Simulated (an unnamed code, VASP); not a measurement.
## Cross-check of ZrSe2 between VASP and the unnamed code

Aim: how closely do two programs agree when they are given the same cell, functional and k mesh? The cell comes out of the VASP series on this material, whose earlier steps may have relaxed, scaled or displaced it; both programs get it as it stands.

Main program and level: unnamed code; plane waves, with VASP 6.6.1 beside it; band structure at PBE, spin-orbit coupling, single point at PBE, spin-orbit coupling and band structure at PBE.

**1. Starting point**

The structure is trigonal, space group P-3m1 (No. 164). The conventional cell has a = 3.798 Å, b = 3.798 Å, c = 6.192 Å, α = 90.00°, β = 90.00°, γ = 120.00°. Zr has 6 Se at 2.70 Å nearest. Se has 3 Zr at 2.70 Å nearest. Farther neighbours and most contacts between anions are not listed.

Coordinates:

```cif
data_structure
_symmetry_space_group_name_H-M 'P 1'
_symmetry_Int_Tables_number 1
_cell_length_a 3.7980
_cell_length_b 3.7980
_cell_length_c 6.1920
_cell_angle_alpha 90.000
_cell_angle_beta 90.000
_cell_angle_gamma 120.000
_cell_volume 77.35
loop_
_atom_site_label
_atom_site_type_symbol
_atom_site_fract_x
_atom_site_fract_y
_atom_site_fract_z
_atom_site_occupancy
Zr1 Zr 0.00000 0.00000 0.00000 1
Se2 Se 0.33333 0.66667 0.25470 1
Se3 Se 0.66667 0.33333 0.74530 1
```

**2. VASP: band structure, PBE, spin-orbit coupling**

Levels along a path test the potential and the projectors away from the mesh points.

Lines of VASP's logs that name or quote its potential files are left out.

Contents of INCAR:

```
SYSTEM = ZrSe2
PREC = Accurate
ENCUT = 400
EDIFF = 1E-06
NELM = 100
ISMEAR = 0
SIGMA = 0.02
LREAL = .FALSE.
ALGO = Normal
GGA = PE
LNONCOLLINEAR = .TRUE.
MAGMOM = 0 0 0 0 0 0 0 0 0
NBANDS = 36
GGA_COMPAT = .FALSE.
LASPH = .TRUE.
LSORBIT = .TRUE.
LMAXMIX = 4
LORBIT = 11
LWAVE = .FALSE.
LCHARG = .FALSE.
KPAR = 4
ISIF = 2
```

Contents of POSCAR:

```
ZrSe2
1.0
    3.7980000000      0.0000000000      0.0000000000
   -1.8990000000      3.2891640000      0.0000000000
    0.0000000000      0.0000000000      6.1920000000
Zr Se
1 2
Direct
    0.0000000000      0.0000000000      0.0000000000
    0.3333330000      0.6666670000      0.2546983659
    0.6666670000      0.3333330000      0.7453016341
```

Contents of KPOINTS:

```
Automatic mesh
0
Gamma
8 8 6
0 0 0
```

Contents of KPOINTS_OPT:

```
Line mode
16
Line-mode
Reciprocal
  0.00000000   0.00000000   0.00000000 GAMMA
  0.50000000   0.00000000   0.00000000 M

  0.50000000   0.00000000   0.00000000 M
  0.33333333   0.33333333   0.00000000 K

  0.33333333   0.33333333   0.00000000 K
  0.00000000   0.00000000   0.00000000 GAMMA

  0.00000000   0.00000000   0.00000000 GAMMA
  0.00000000   0.00000000   0.50000000 A

  0.00000000   0.00000000   0.50000000 A
  0.50000000   0.00000000   0.50000000 L

  0.50000000   0.00000000   0.50000000 L
  0.33333333   0.33333333   0.50000000 H

  0.33333333   0.33333333   0.50000000 H
  0.00000000   0.00000000   0.50000000 A

  0.50000000   0.00000000   0.50000000 L
  0.50000000   0.00000000   0.00000000 M

  0.33333333   0.33333333   0.00000000 K
  0.33333333   0.33333333   0.50000000 H
```

The projector-augmented-wave data sets are Zr_sv and Se (PBE family, release 64).

Launch:

```console
$ mpirun -np 4 vasp_ncl
```

Numbers of over 12 decimals in the logs are rounded to 6 here.

What it wrote:

```text
[banner, memory and clock lines left out]
running    4 mpi-ranks, on    1 nodes
 distrk:  each k-point on    1 cores,    4 groups
 distr:  one band on    1 cores,    1 groups

 POSCAR found type information on POSCAR ZrSe
 POSCAR found :  2 types and       3 ions
 LDA part: xc-table for (Slater+PW92), standard interpolation
 POSCAR, INCAR and KPOINTS ok, starting setup
 FFT: planning ... GRIDC
 FFT: planning ... GRID_SOFT
 FFT: planning ... GRID
 WAVECAR not read
 entering main loop
       N       E                     dE             d eps       ncg     rms          rms(c)
DAV:   1     0.157129071728E+03    0.15713E+03   -0.96868E+03  3656   0.992E+02
DAV:   2    -0.886814843195E+01   -0.16600E+03   -0.15841E+03  4484   0.270E+02
DAV:   3    -0.205914673285E+02   -0.11723E+02   -0.11583E+02  5348   0.613E+01
DAV:   4    -0.213142683228E+02   -0.72280E+00   -0.72021E+00  5380   0.121E+01
DAV:   5    -0.213303600397E+02   -0.16092E-01   -0.16090E-01  4980   0.161E+00    0.133E+01
DAV:   6    -0.197314950731E+02    0.15989E+01   -0.28298E+00  3972   0.129E+01    0.524E+00
DAV:   7    -0.196827921243E+02    0.48703E-01   -0.49218E-01  4972   0.387E+00    0.264E+00
DAV:   8    -0.196818151777E+02    0.97695E-03   -0.85720E-02  4568   0.172E+00    0.623E-01
DAV:   9    -0.196830959334E+02   -0.12808E-02   -0.84019E-03  4564   0.604E-01    0.408E-01
DAV:  10    -0.196834115758E+02   -0.31564E-03   -0.88613E-04  5192   0.219E-01    0.114E-01
DAV:  11    -0.196835062051E+02   -0.94629E-04   -0.13706E-04  4404   0.958E-02    0.455E-02
DAV:  12    -0.196835015473E+02    0.46578E-05   -0.10374E-05  4512   0.241E-02    0.108E-02
DAV:  13    -0.196835076972E+02   -0.61499E-05   -0.76665E-06  3560   0.175E-02    0.562E-03
DAV:  14    -0.196835086518E+02   -0.95461E-06   -0.75015E-07  3304   0.590E-03
   1 F= -.19683509E+02 E0= -.19683509E+02  d E =-.101642E-10  mag=     0.0000    -0.0000     0.0000
 Start KPOINTS_OPT (optional k-point list driver)
k-point batch [1-50\144]
       N       E                     dE             ncg
DAV:   1    -0.329759122272E+04   -0.24530E+05     3768
DAV:   2    -0.113690808987E+05   -0.80715E+04     4444
DAV:   3    -0.119590664424E+05   -0.58999E+03     5188
DAV:   4    -0.120014243748E+05   -0.42358E+02     5440
DAV:   5    -0.120024818698E+05   -0.10575E+01     4836
DAV:   6    -0.120024952708E+05   -0.13401E-01     5012
DAV:   7    -0.120024955131E+05   -0.24231E-03     4960
DAV:   8    -0.120024955186E+05   -0.54240E-05     4156
DAV:   9    -0.120024955187E+05   -0.18463E-06     2876
[...]
k-point batch [101-144\144]
       N       E                     dE             ncg
DAV:   1     0.121337683012E+04   -0.29950E+05     3352
DAV:   2    -0.566844719871E+04   -0.68818E+04     3904
DAV:   3    -0.617567660820E+04   -0.50723E+03     4692
DAV:   4    -0.620765107616E+04   -0.31974E+02     4656
DAV:   5    -0.620846587938E+04   -0.81480E+00     4392
DAV:   6    -0.620847596896E+04   -0.10090E-01     4412
DAV:   7    -0.620847618526E+04   -0.21630E-03     4420
DAV:   8    -0.620847618881E+04   -0.35419E-05     3448
DAV:   9    -0.620847618899E+04   -0.18304E-06     2656
```

OUTCAR, selected parts (step 2):

```text
ion  position               nearest neighbor table
   1  0.000  0.000  0.000-   2 2.70   3 2.70   2 2.70   3 2.70   3 2.70   2 2.70
   2  0.333  0.667  0.255-   1 2.70   1 2.70   1 2.70
   3  0.667  0.333  0.745-   1 2.70   1 2.70   1 2.70

  LATTYP: Found a hexagonal cell.
 ALAT       =     3.7980000000
 C/A-ratio  =     1.6303317536

 Subroutine GETGRP returns: Found 12 space group operations
 (whereof 12 operations were pure point group operations)

The static configuration has the point symmetry D_3d.

 Found     50 irreducible k-points:

   k-points           NKPTS =     50   k-points in BZ     NKDIM =     50   number of bands    NBANDS=     36

   dimension x,y,z NGX =    28 NGY =   28 NGZ =   40
   dimension x,y,z NGXF=    56 NGYF=   56 NGZF=   80

   ENCUT  =  400.0 eV  29.40 Ry    5.42 a.u.   6.19  6.19 10.10*2*pi/ulx,y,z

   NELECT =      24.0000    total number of electrons

 k-points in reciprocal lattice and weights: Automatic mesh
   0.00000000  0.00000000  0.00000000       0.003
   0.12500000 -0.00000000  0.00000000       0.016
   0.25000000 -0.00000000  0.00000000       0.016
   0.37500000 -0.00000000  0.00000000       0.016
   0.50000000 -0.00000000  0.00000000       0.008
   0.12500000  0.12500000  0.00000000       0.016
   0.25000000  0.12500000  0.00000000       0.031
   0.37500000  0.12500000  0.00000000       0.031
   0.25000000  0.25000000  0.00000000       0.016
[...]
0.25000000  0.25000000  0.50000000       0.016
   0.37500000  0.25000000  0.50000000       0.016

 average (electrostatic) potential at core
       1 -80.2286       2 -53.3672       3 -53.3672

 E-fermi :   4.4977

 k-point     1 :       0.0000    0.0000    0.0000
  band No.  band energies     occupation
    ...
     20       3.9285      1.00000
     21       4.3871      1.00000
     22       4.3871      1.00000
     23       4.4190      1.00000
     24       4.4190      1.00000
     25       5.3155      0.00000
     26       5.3155      0.00000
     27       5.3257      0.00000
     28       5.3257      0.00000
     29       5.7637      0.00000
    ...

 k-point     2 :       0.1250   -0.0000    0.0000
  band No.  band energies     occupation
    ...
     20       3.0732      1.00000
     21       3.7375      1.00000
     22       3.7375      1.00000
     23       4.2431      1.00000
     24       4.2431      1.00000
     25       5.3581      0.00000
     26       5.3581      0.00000
     27       5.8127      0.00000
     28       5.8127      0.00000
     29       6.0290      0.00000
    ...

 k-point     3 :       0.2500   -0.0000    0.0000
  band No.  band energies     occupation
    ...
     20       1.8491      1.00000
     21       3.1553      1.00000
     22       3.1553      1.00000
     23       3.6077      1.00000
     24       3.6077      1.00000
     25       5.0951      0.00000
     26       5.0951      0.00000
     27       6.3459      0.00000
     28       6.3459      0.00000
     29       6.5159      0.00000
    ...

  Total        0.1628717      0.1628717      0.6811479      0.0000000     -0.0000000      0.0000000
  in kB        3.3735325      3.3735315     14.1084908      0.0000000     -0.0000000      0.0000000
  external PRESSURE =       6.9518516 kB  Pullay stress =       0.0000000 kB

  energy-cutoff  :      400.00
  volume of cell :       77.35
      direct lattice vectors                 reciprocal lattice vectors
     3.798000000  0.000000000  0.000000000     0.263296472  0.152014311  0.000000000
    -1.899000000  3.289164000  0.000000000     0.000000000  0.304028622  0.000000000
     0.000000000  0.000000000  6.192000000     0.000000000  0.000000000  0.161498708

 POSITION                                       TOTAL-FORCE (eV/Angst)
 -----------------------------------------------------------------------------------
      0.00000      0.00000      0.00000        -0.000000      0.000000      0.000000
     -0.00000      2.19278      1.57709         0.000000      0.000000      0.006094
      1.89900      1.09639      4.61491        -0.000000     -0.000000     -0.006094
 -----------------------------------------------------------------------------------
    total drift:                               -0.000000      0.000000      0.000000

  FREE ENERGIE OF THE ION-ELECTRON SYSTEM (eV)
  ---------------------------------------------------
  free  energy   TOTEN  =       -19.6835086518 eV

  energy  without entropy=      -19.6835086518  energy(sigma->0) =      -19.68350865

 Spin-Orbit-Coupling matrix elements
 Ion:    1  E_soc:     -0.1416317
 Ion:    2  E_soc:     -0.0396180
 Ion:    3  E_soc:     -0.0396180

 total charge
# of ion       s       p       d       tot
------------------------------------------
    1        2.167   6.007   1.451   9.625
    2        1.463   2.396   0.027   3.886
    3        1.463   2.396   0.027   3.886
--------------------------------------------------
tot          5.092  10.799   1.506  17.398

 magnetization (x)
# of ion       s       p       d       tot
------------------------------------------
    1        0.000   0.000   0.000   0.000
    2        0.000   0.000   0.000   0.000
    3        0.000   0.000   0.000   0.000
--------------------------------------------------
tot          0.000   0.000   0.000   0.000

 magnetization (y)
# of ion       s       p       d       tot
------------------------------------------
    1        0.000  -0.000   0.000  -0.000
    2       -0.000   0.000   0.000  -0.000
    3       -0.000   0.000   0.000  -0.000
--------------------------------------------------
tot         -0.000  -0.000   0.000  -0.000

 magnetization (z)
# of ion       s       p       d       tot
------------------------------------------
    1        0.000  -0.000   0.000  -0.000
    2        0.000   0.000   0.000   0.000
    3        0.000   0.000   0.000   0.000
--------------------------------------------------
tot          0.000  -0.000   0.000  -0.000

[... 3 further parts left out ...]
```

The run ends at a pressure of 0.70 GPa, with forces up to 0.0061 eV/Å.

(Part 1 of 2 ends here.)

[Lines on the potential files, build, host, timing and source positions are cut from VASP's logs without a mark.]

[Logs are printed without paths, hosts, clocks, repeated set-up lines and the standing remarks that a program may print on its own settings, such as how far it seeks lower states.]

[Hosts, paths, dates, database ids (printed as entryN), source tags and the programs' standing remarks are cut or masked in the printed files.]
